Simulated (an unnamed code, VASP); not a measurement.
# ZnWO4 in two plane-wave programs, part 3 of 3

Aim: how closely do two programs agree when they are given the same cell, functional and k mesh?

VASP 6.6.1 and the unnamed code.

So far. Step 6 (VASP: band structure, r2SCAN): The run ends at a pressure of -2.77 GPa, with forces up to 0.24 eV/Å.

### 8. Side by side

What differs besides the data sets and the points named for the pairs above, as far as they apply: VASP keeps PBE cores, the unnamed code makes them for the functional; the cutoff is 500 eV in the unnamed code and 460 eV in VASP. Total energies have different zeros and are not compared.

Compared:

```csv
quantity,unnamed code,VASP,difference
pressure (GPa),-2.88,-2.77,-0.11
gap over the path points (eV),3.319,3.194,+0.125
```

Forces on 10 of the 12 atoms, picked by the larger force of the two programs (eV/Å; atoms numbered as in POSCAR):

```csv
atom,"unnamed code x, y, z","VASP x, y, z"
W1,"0.000, -0.392, 0.000","0.000, -0.236, 0.000"
W2,"0.000, 0.392, 0.000","0.000, 0.236, 0.000"
O5,"-0.192, 0.276, -0.027","-0.100, 0.165, 0.014"
O6,"0.192, 0.276, 0.027","0.100, 0.165, -0.014"
O7,"0.192, -0.276, 0.027","0.100, -0.165, -0.014"
O8,"-0.192, -0.276, -0.027","-0.100, -0.165, 0.014"
O9,"-0.151, -0.027, 0.117","-0.087, 0.003, 0.021"
O10,"0.151, -0.027, -0.117","0.087, 0.003, -0.021"
O11,"0.151, 0.027, -0.117","0.087, -0.003, -0.021"
O12,"-0.151, 0.027, 0.117","-0.087, -0.003, 0.021"
```

Levels at points of the path, from each program's valence-band top (eV; 4 filled, then empty):

```csv
k (reciprocal lattice),unnamed code,VASP
0.000 0.000 0.000,-0.71 -0.34 -0.31 -0.25 3.76 4.19 4.21,-0.72 -0.36 -0.32 -0.24 3.65 4.08 4.09
0.000 0.000 0.214,-0.66 -0.45 -0.27 -0.02 3.92 3.92 4.12,-0.69 -0.46 -0.29 -0.03 3.81 3.81 4.00
0.000 0.000 0.429,-0.59 -0.49 -0.12 -0.05 3.81 3.90 4.16,-0.60 -0.50 -0.14 -0.07 3.71 3.79 4.05
-0.071 0.000 0.501,-0.51 -0.49 -0.11 -0.10 3.77 3.94 4.18,-0.53 -0.50 -0.13 -0.11 3.67 3.82 4.06
-0.283 0.000 0.503,-0.53 -0.51 -0.20 -0.16 3.73 4.21 4.21,-0.56 -0.52 -0.22 -0.17 3.63 4.08 4.09
-0.495 0.000 0.506,-0.42 -0.41 -0.22 -0.21 4.06 4.08 4.34,-0.43 -0.43 -0.24 -0.23 3.95 3.97 4.22
-0.496 0.000 0.504,-0.42 -0.41 -0.22 -0.21 4.06 4.08 4.35,-0.43 -0.43 -0.24 -0.23 3.95 3.96 4.22
-0.499 0.000 0.502,-0.41 -0.41 -0.22 -0.21 4.07 4.07 4.35,-0.43 -0.43 -0.23 -0.23 3.96 3.96 4.23
-0.500 0.000 0.500,-0.41 -0.41 -0.22 -0.22 4.07 4.07 4.35,-0.43 -0.43 -0.23 -0.23 3.96 3.96 4.23
-0.500 0.214 0.500,-0.55 -0.55 -0.25 -0.25 4.09 4.09 4.32,-0.57 -0.57 -0.27 -0.27 3.97 3.97 4.20
```

The forces differ by 74 meV/Å r.m.s., which is 74.5 % of the r.m.s. force of 0.10 eV/Å (both taken over all components). Among the levels compared (up to four filled and three empty ones at each point), filled levels agree within 30 meV and empty ones within 130 meV. The unnamed code's pressure holds a Pulay correction of 0.12 GPa; VASP's holds none.

### 9. What moves the difference

The difference is large enough to ask for its cause, so further runs change the set-up of one program at a time, as the table lists.

```csv
run,r.m.s. force difference (meV/Å)
as above,74
"cores kept as stored, as VASP does",79
The unnamed code's larger PAW set (cutoff 950 eV),63
```

Wall times of the further runs, in the table's order: the unnamed code 9.1 s and the unnamed code 40 s, on 4 threads of Intel Xeon Platinum 8559C (Emerald Rapids), shared host.

### 10. VASP: band structure, LDA, spin-orbit coupling

Levels along a path test the potential and the projectors away from the mesh points.

INCAR reads:

```
SYSTEM = ZnWO4
PREC = Accurate
ENCUT = 460
EDIFF = 1E-06
NELM = 100
ISMEAR = 0
SIGMA = 0.03
LREAL = .FALSE.
ALGO = Normal
GGA = CA
LNONCOLLINEAR = .TRUE.
MAGMOM = 0 0 0 0 0 0 0 0 0 0 0 0 0 0 0 0 0 0 0 0 0 0 0 0 0 0 0 0 0 0 0 0 0 0 0 0
NBANDS = 108
GGA_COMPAT = .FALSE.
LASPH = .TRUE.
LSORBIT = .TRUE.
LMAXMIX = 4
LORBIT = 11
LWAVE = .FALSE.
LCHARG = .FALSE.
KPAR = 8
```

POSCAR reads:

```
ZnWO4
1.0
    4.6986000000      0.0000000000      0.0000000000
    0.0000000000      5.7293000000      0.0000000000
   -0.0529884090      0.0000000000      4.9364156144
W Zn O
2 2 8
Direct
    0.0000000000      0.8174200000      0.7500000000
    0.0000000000      0.1825800000      0.2500000000
    0.5000000000      0.3160000000      0.7500000000
    0.5000000000      0.6840000000      0.2500000000
    0.2565000000      0.6223000000      0.8996000000
    0.7435000000      0.6223000000      0.6004000000
    0.7435000000      0.3777000000      0.1004000000
    0.2565000000      0.3777000000      0.3996000000
    0.2169000000      0.8949000000      0.4363000000
    0.7831000000      0.8949000000      0.0637000000
    0.7831000000      0.1051000000      0.5637000000
    0.2169000000      0.1051000000      0.9363000000
```

KPOINTS reads:

```
Automatic mesh
0
Gamma
4 4 4
0 0 0
```

KPOINTS_OPT reads:

```
Line mode
8
Line-mode
Reciprocal
  0.00000000   0.00000000   0.00000000 GAMMA
  0.00000000   0.00000000   0.50000000 Y

  0.00000000   0.00000000   0.50000000 Y
 -0.49494908   0.00000000   0.50558178 H

 -0.49494908   0.00000000   0.50558178 H
 -0.50000000   0.00000000   0.50000000 C

 -0.50000000   0.00000000   0.50000000 C
 -0.50000000   0.50000000   0.50000000 E

 -0.50000000   0.50000000   0.50000000 E
 -0.50505092   0.50000000   0.49441822 M1

 -0.50505092   0.50000000   0.49441822 M1
 -0.50000000   0.50000000   0.00000000 A

 -0.50000000   0.50000000   0.00000000 A
 -0.50000000   0.00000000   0.00000000 X

 -0.50000000   0.00000000   0.00000000 X
 -0.50505092   0.00000000   0.49441822 H1

 -0.49494908   0.50000000   0.50558178 M
  0.00000000   0.50000000   0.50000000 D

  0.00000000   0.50000000   0.50000000 D
  0.00000000   0.50000000   0.00000000 Z

  0.00000000   0.00000000   0.50000000 Y
  0.00000000   0.50000000   0.50000000 D
```

Potentials, in the order of the species: W, Zn and O (LDA family, release 64).

Run with:

```
$ mpirun -np 8 vasp_ncl
```

Numbers of over 12 decimals in the logs are rounded to 6 here.

Output:

```text
[banner, memory and clock lines left out]
running    8 mpi-ranks, on    1 nodes
[...]
[... a notice as in an earlier step ...]

 LDA part: xc-table for (Slater(with rela. corr.)+CA(PZ))
 , standard interpolation
 POSCAR, INCAR and KPOINTS ok, starting setup
[...]
entering main loop
       N       E                     dE             d eps       ncg     rms          rms(c)
DAV:   1     0.986348113361E+03    0.98635E+03   -0.35740E+04  6480   0.168E+03
DAV:   2     0.617633067497E+02   -0.92458E+03   -0.86681E+03  6880   0.476E+02
DAV:   3    -0.110506942716E+03   -0.17227E+03   -0.16554E+03  7136   0.202E+02
DAV:   4    -0.121384335009E+03   -0.10877E+02   -0.10743E+02  7496   0.576E+01
[...]
DAV:  14    -0.101574805991E+03    0.33047E-05   -0.67540E-05  8320   0.654E-02    0.113E-02
DAV:  15    -0.101574805273E+03    0.71808E-06   -0.20199E-05  7684   0.262E-02    0.837E-03
DAV:  16    -0.101574804793E+03    0.48024E-06   -0.29185E-06  7064   0.235E-02
   1 F= -.10157480E+03 E0= -.10157480E+03  d E =-.166166E-17  mag=     0.0000     0.0000     0.0000
 Start KPOINTS_OPT (optional k-point list driver)
k-point batch [1-30\88]
       N       E                     dE             ncg
DAV:   1     0.206546829226E+05   -0.29726E+05     6480
DAV:   2    -0.532732957922E+04   -0.25982E+05     6832
DAV:   3    -0.100362053857E+05   -0.47089E+04     7112
DAV:   4    -0.103578688360E+05   -0.32166E+03     7356
[...]
DAV:   8    -0.103679912918E+05   -0.26305E-03     7572
DAV:   9    -0.103679913028E+05   -0.10967E-04     6004
DAV:  10    -0.103679913034E+05   -0.63563E-06     4716
[...]
k-point batch [61-88\88]
       N       E                     dE             ncg
DAV:   1     0.227789563909E+05   -0.30366E+05     6048
DAV:   2    -0.149981893909E+04   -0.24279E+05     6328
DAV:   3    -0.591997336142E+04   -0.44202E+04     6636
DAV:   4    -0.622117968882E+04   -0.30121E+03     6864
[...]
DAV:   8    -0.623010821928E+04   -0.19474E-03     6968
DAV:   9    -0.623010822900E+04   -0.97179E-05     5588
DAV:  10    -0.623010822962E+04   -0.62326E-06     4416
```

Hardware: 8 MPI ranks of AMD EPYC 9R14 (Zen 4), shared host.

Parts of OUTCAR (step 10):

```text
  Total       -6.9950679     -6.6779525     -7.0348404      0.0000000      0.0000000      0.0300260
  in kB      -84.3375078    -80.5141391    -84.8170333      0.0000000      0.0000000      0.3620142
  external PRESSURE =     -83.2228934 kB  Pullay stress =       0.0000000 kB

 POSITION                                       TOTAL-FORCE (eV/Angst)
 -----------------------------------------------------------------------------------
     -0.03974      4.68324      3.70231         0.000000      0.104684     -0.000000
     -0.01325      1.04606      1.23410         0.000000     -0.104684     -0.000000
      2.30956      1.81046      3.70231         0.000000      0.129465     -0.000000
      2.33605      3.91884      1.23410         0.000000     -0.129465     -0.000000
      1.15752      3.56534      4.44080         0.079302      0.087517      0.105496
      3.46159      3.56534      2.96382        -0.079302      0.087517     -0.105496
      3.48809      2.16396      0.49562        -0.079302     -0.087517     -0.105496
      1.18402      2.16396      1.97259         0.079302     -0.087517      0.105496
      0.99601      5.12715      2.15376        -0.143313      0.006336     -0.047097
      3.67610      5.12715      0.31445         0.143313      0.006336      0.047097
      3.64960      0.60215      2.78266         0.143313     -0.006336      0.047097
      0.96951      0.60215      4.62197        -0.143313     -0.006336     -0.047097
 -----------------------------------------------------------------------------------
    total drift:                                0.000000      0.000000      0.000000

  FREE ENERGIE OF THE ION-ELECTRON SYSTEM (eV)
  ---------------------------------------------------
[...]
1        0.000   0.000   0.000   0.000
    2        0.000   0.000   0.000   0.000
    3        0.000   0.000   0.000   0.000
    4        0.000   0.000   0.000   0.000
    5        0.000  -0.000   0.000  -0.000
    6       -0.000   0.000   0.000   0.000
    7        0.000  -0.000   0.000  -0.000
    8       -0.000   0.000   0.000   0.000
    9        0.000  -0.000   0.000   0.000
   10       -0.000   0.000   0.000  -0.000
   11        0.000  -0.000   0.000   0.000
   12       -0.000   0.000   0.000  -0.000
--------------------------------------------------
tot         -0.000   0.000   0.000  -0.000

 magnetization (y)
# of ion       s       p       d       tot
------------------------------------------
    1       -0.000  -0.000  -0.000  -0.000
    2       -0.000  -0.000  -0.000  -0.000
    3       -0.000  -0.000  -0.000  -0.000
    4       -0.000  -0.000  -0.000  -0.000
    5        0.000   0.000   0.000   0.000
    6        0.000   0.000   0.000   0.000
    7        0.000   0.000   0.000   0.000
    8        0.000   0.000   0.000   0.000
    9        0.000   0.000   0.000   0.000
   10        0.000   0.000   0.000   0.000
   11        0.000   0.000   0.000   0.000
   12        0.000   0.000   0.000   0.000
--------------------------------------------------
tot         -0.000   0.000  -0.000   0.000

 magnetization (z)
# of ion       s       p       d       tot
------------------------------------------
    1        0.000   0.000   0.000   0.000
    2        0.000   0.000   0.000   0.000
    3        0.000   0.000   0.000   0.000
    4        0.000   0.000   0.000   0.000
    5        0.000   0.000   0.000   0.000
    6       -0.000  -0.000   0.000  -0.000
    7        0.000   0.000   0.000   0.000
    8       -0.000  -0.000   0.000  -0.000
    9       -0.000  -0.000   0.000  -0.000
   10        0.000   0.000   0.000   0.000
   11       -0.000  -0.000   0.000  -0.000
   12        0.000   0.000   0.000   0.000
--------------------------------------------------
tot          0.000   0.000   0.000   0.000

[... 1 part as in an earlier step ...]

[... 2 further parts left out ...]
[key lines of the parts left out:]
E-fermi :   1.8214
```

The run ends at a pressure of -8.32 GPa, with forces up to 0.16 eV/Å.

### 11. The unnamed code: band structure, LDA, spin-orbit coupling

The same cell, functional (in two slightly different forms), mesh and smearing now go to the unnamed code, which takes its cutoff from its data sets.

input.yaml reads:

```yaml
crystal:
  lattice:
    - [4.6986, 0.0, 0.0]
    - [0.0, 5.7293, 0.0]
    - [-0.052988409, 0.0, 4.9364156144]
  atoms:
    - { symbol: W, position: [0.0, 0.81742, 0.75] }
    - { symbol: W, position: [0.0, 0.18258, 0.25] }
    - { symbol: Zn, position: [0.5, 0.316, 0.75] }
    - { symbol: Zn, position: [0.5, 0.684, 0.25] }
    - { symbol: O, position: [0.2565, 0.6223, 0.8996] }
    - { symbol: O, position: [0.7435, 0.6223, 0.6004] }
    - { symbol: O, position: [0.7435, 0.3777, 0.1004] }
    - { symbol: O, position: [0.2565, 0.3777, 0.3996] }
    - { symbol: O, position: [0.2169, 0.8949, 0.4363] }
    - { symbol: O, position: [0.7831, 0.8949, 0.0637] }
    - { symbol: O, position: [0.7831, 0.1051, 0.5637] }
    - { symbol: O, position: [0.2169, 0.1051, 0.9363] }
hamiltonian:
  xc: lda
  pseudopotentials: { kind: paw_fr }
magnetization:
  noncollinear: true
  spin_orbit: true
kpoints:
  mp_grid: { grid: [4, 4, 4] }
  band_path:
    path:
      - [0.0, 0.0, 0.0]
      - [0.0, 0.0, 0.21429]
      - [0.0, 0.0, 0.42857]
      - [-0.07071, 0.0, 0.5008]
      - [-0.28283, 0.0, 0.50319]
      - [-0.49495, 0.0, 0.50558]
      - [-0.49639, 0.0, 0.50399]
      - [-0.49856, 0.0, 0.50159]
      - [-0.5, 0.0, 0.5]
      - [-0.5, 0.21429, 0.5]
      - [-0.5, 0.42857, 0.5]
      - [-0.50072, 0.5, 0.4992]
      - [-0.50289, 0.5, 0.49681]
      - [-0.50505, 0.5, 0.49442]
      - [-0.50361, 0.5, 0.35316]
      - [-0.50144, 0.5, 0.14126]
      - [-0.5, 0.5, 0.0]
      - [-0.5, 0.28571, 0.0]
      - [-0.5, 0.07143, 0.0]
      - [-0.50072, 0.0, 0.07063]
      - [-0.50289, 0.0, 0.28252]
      - [-0.50505, 0.0, 0.49442]
      - [-0.35354, 0.5, 0.50399]
      - [-0.14141, 0.5, 0.50159]
      - [0.0, 0.5, 0.5]
      - [0.0, 0.5, 0.28571]
      - [0.0, 0.5, 0.07143]
      - [0.0, 0.5, 0.0]
      - [0.0, 0.07143, 0.5]
      - [0.0, 0.28571, 0.5]
      - [0.0, 0.5, 0.5]
    npoints: 1
scf:
  occupations: { method: gaussian, width: 0.03 }
  n_extra_bands: 24
output:
  forces: true
  stress: true
  eigenvalues: true
```

Run with:

```
$ dft run input.yaml --threads 4 --pin off --max-ram 9216MiB --backend cpu --events-out ev --progress --plain --runs-dir out
```

Output:

```text
[...]
non-collinear run that drives no moment, with spin-orbit: no starting moment large enough to seed its density (crystal.atoms[].spin), no starting occupations that ask for one, no magnetisation constraint and no magnetic field, so the semilocal B_xc is pinned to zero
Crystal: 12 atoms, lattice volume = 132.887 Å³
Basis set: ecut = 420 eV, 2605 PW (Γ)
[...]
k-point 1: bands = [... 96 lower, 7.9664, 7.9664, 8.1825, 8.1825, 11.5464, 11.5464, 11.6589, 11.6589, ... 20 higher]
  k-point 2: bands = [... 96 lower, 8.0992, 8.0992, 8.0992, 8.0992, 11.5256, 11.5256, 11.5256, 11.5256, ... 20 higher]
  k-point 29: bands = [... 96 lower, 7.8686, 7.8686, 7.8686, 7.8686, 11.7247, 11.7247, 11.7247, 11.7247, ... 20 higher]
[key lines of the parts left out:]
SCF converged after 11 iterations
Magnetization: |M| = 0.0000 μB,  M = (+0.0000, +0.0000, +0.0000) μB
Free energy (F): -31245.222447 eV
Fermi energy:    9.629165 eV
P = ⅓ Tr σ = -9.1763 GPa (-91.763 kbar)
```

The job ended after 45 s (4 threads of Intel Xeon Platinum 8559C (Emerald Rapids), shared host; peak memory 1.7 GiB; 2.9 min of CPU time).

### 12. Comparison

What differs besides the data sets and the points named for the pairs above, as far as they apply: spin-orbit coupling enters by fully relativistic files in the unnamed code and inside the spheres in VASP; the two LDA forms differ slightly; the data sets hold 100 valence electrons in the unnamed code (fully relativistic PAW (standard-fr) files) and 84 in VASP; the unnamed code makes its cores anew for this functional, VASP keeps those of its LDA data sets. Total energies have different zeros and are not compared.

Compared:

```csv
quantity,unnamed code,VASP,difference
pressure (GPa),-9.18,-8.32,-0.85
gap over the path points (eV),2.841,2.732,+0.110
```

Forces on 10 of the 12 atoms, picked by the larger force of the two programs (eV/Å; atoms numbered as in POSCAR):

```csv
atom,"unnamed code x, y, z","VASP x, y, z"
Zn3,"0.000, 0.141, 0.000","0.000, 0.129, 0.000"
Zn4,"0.000, -0.141, 0.000","0.000, -0.129, 0.000"
O5,"-0.089, 0.263, 0.013","0.079, 0.088, 0.105"
O6,"0.089, 0.263, -0.013","-0.079, 0.088, -0.105"
O7,"0.089, -0.263, -0.013","-0.079, -0.088, -0.105"
O8,"-0.089, -0.263, 0.013","0.079, -0.088, 0.105"
O9,"-0.257, -0.024, 0.096","-0.143, 0.006, -0.047"
O10,"0.257, -0.024, -0.096","0.143, 0.006, 0.047"
O11,"0.257, 0.024, -0.096","0.143, -0.006, 0.047"
O12,"-0.257, 0.024, 0.096","-0.143, -0.006, -0.047"
```

Levels at points of the path, from each program's valence-band top (eV; 8 filled, then empty):

```csv
k (reciprocal lattice),unnamed code,VASP
0.000 0.000 0.000,-0.69 -0.69 -0.35 -0.35 -0.28 -0.28 -0.26 -0.26 3.28 3.28 3.65 3.65 3.78 3.78,-0.70 -0.70 -0.37 -0.37 -0.29 -0.29 -0.25 -0.25 3.19 3.19 3.55 3.55 3.68 3.68
0.000 0.000 0.214,-0.63 -0.63 -0.44 -0.44 -0.26 -0.26 -0.04 -0.04 3.36 3.36 3.46 3.46 3.75 3.75,-0.66 -0.66 -0.46 -0.46 -0.28 -0.28 -0.05 -0.05 3.27 3.27 3.36 3.36 3.65 3.65
0.000 0.000 0.429,-0.56 -0.56 -0.48 -0.48 -0.13 -0.13 -0.07 -0.07 3.28 3.28 3.38 3.38 3.71 3.71,-0.57 -0.57 -0.49 -0.49 -0.15 -0.15 -0.09 -0.09 3.19 3.19 3.29 3.29 3.61 3.61
-0.071 0.000 0.501,-0.51 -0.51 -0.46 -0.46 -0.13 -0.13 -0.11 -0.11 3.25 3.25 3.41 3.41 3.71 3.71,-0.53 -0.53 -0.47 -0.47 -0.15 -0.15 -0.12 -0.12 3.16 3.16 3.32 3.32 3.61 3.61
-0.283 0.000 0.503,-0.54 -0.54 -0.50 -0.50 -0.20 -0.20 -0.16 -0.16 3.22 3.22 3.65 3.65 3.79 3.79,-0.56 -0.56 -0.52 -0.52 -0.21 -0.21 -0.17 -0.17 3.13 3.13 3.54 3.54 3.69 3.69
-0.495 0.000 0.506,-0.41 -0.41 -0.41 -0.41 -0.20 -0.20 -0.20 -0.20 3.55 3.55 3.56 3.56 3.92 3.92,-0.43 -0.43 -0.43 -0.43 -0.22 -0.22 -0.21 -0.21 3.46 3.46 3.47 3.47 3.82 3.82
-0.496 0.000 0.504,-0.41 -0.41 -0.41 -0.41 -0.20 -0.20 -0.20 -0.20 3.55 3.55 3.56 3.56 3.92 3.92,-0.43 -0.43 -0.43 -0.43 -0.22 -0.22 -0.21 -0.21 3.46 3.46 3.47 3.47 3.82 3.82
-0.499 0.000 0.502,-0.41 -0.41 -0.41 -0.41 -0.20 -0.20 -0.20 -0.20 3.56 3.56 3.56 3.56 3.93 3.93,-0.43 -0.43 -0.43 -0.43 -0.22 -0.22 -0.22 -0.22 3.46 3.46 3.46 3.46 3.82 3.82
-0.500 0.000 0.500,-0.41 -0.41 -0.41 -0.41 -0.20 -0.20 -0.20 -0.20 3.56 3.56 3.56 3.56 3.93 3.93,-0.43 -0.43 -0.43 -0.43 -0.22 -0.22 -0.22 -0.22 3.46 3.46 3.46 3.46 3.83 3.83
-0.500 0.214 0.500,-0.55 -0.55 -0.53 -0.53 -0.25 -0.25 -0.24 -0.24 3.55 3.55 3.58 3.58 3.88 3.88,-0.56 -0.56 -0.55 -0.55 -0.26 -0.26 -0.25 -0.25 3.45 3.45 3.48 3.48 3.78 3.78
```

The forces differ by 116 meV/Å r.m.s., which is 139.9 % of the r.m.s. force of 0.08 eV/Å (both taken over all components). Among the levels compared (up to four filled and three empty ones at each point), filled levels agree within 27 meV and empty ones within 114 meV. The unnamed code's pressure holds a Pulay correction of 1.03 GPa; VASP's holds none.

### 13. Looking for the cause

The difference is large enough to ask for its cause, so further runs change the set-up of one program at a time, as the table lists.

```csv
run,r.m.s. force difference (meV/Å)
as above,116
"cores kept as stored, as VASP does, whose cores stay as stored",111
```

The further unnamed-code run took 39 s on 4 threads of Intel Xeon Platinum 8559C (Emerald Rapids), shared host.

### 14. Summary of results

| Property | Result |
| --- | --- |
| r.m.s. force difference (band structure, PBE) | 142 meV/Å |
| difference in gap over the path points (band structure, PBE) | 0.12 eV |
| difference in pressure (band structure, PBE) | -0.78 GPa |
| r.m.s. force difference (band structure, r2SCAN) | 74 meV/Å |
| difference in gap over the path points (band structure, r2SCAN) | 0.13 eV |
| r.m.s. force difference (band structure, LDA, spin-orbit coupling) | 116 meV/Å |
| difference in pressure (band structure, LDA, spin-orbit coupling) | -0.85 GPa |
| difference in gap over the path points (band structure, LDA, spin-orbit coupling) | 0.11 eV |

**Reading.** The r.m.s. force difference is 142 meV/Å (band structure, PBE), beyond the 12 meV/Å picked in this series as the mark of a large difference. Also far apart in the band structure, PBE pair: the difference in gap over the path points, 0.12 eV. For band structure, PBE: no further run halves the r.m.s. force difference; only the unnamed code's side was varied, and the unnamed code's runs with other potentials lie closer to each other than to VASP, which for this quantity points to VASP's side; this was not tested here. Also far apart in the band structure, r2SCAN pair: the difference in gap over the path points, 0.13 eV. For band structure, r2SCAN: no further run halves the r.m.s. force difference; only the unnamed code's side was varied. For band structure, LDA, spin-orbit coupling: no further run halves the r.m.s. force difference; only the unnamed code's side was varied. 9 further runs on this material are not shown. How closely two codes agree says nothing of how well the functional describes the real material.

[Lines on the potential files, build, host, timing and source positions are cut from VASP's logs without a mark.]

[Logs are printed without paths, hosts, clocks, repeated set-up lines and the standing remarks that a program may print on its own settings, such as how far it seeks lower states.]

[Hosts, paths, dates, database ids (printed as entryN), source tags and the programs' standing remarks are cut or masked in the printed files.]
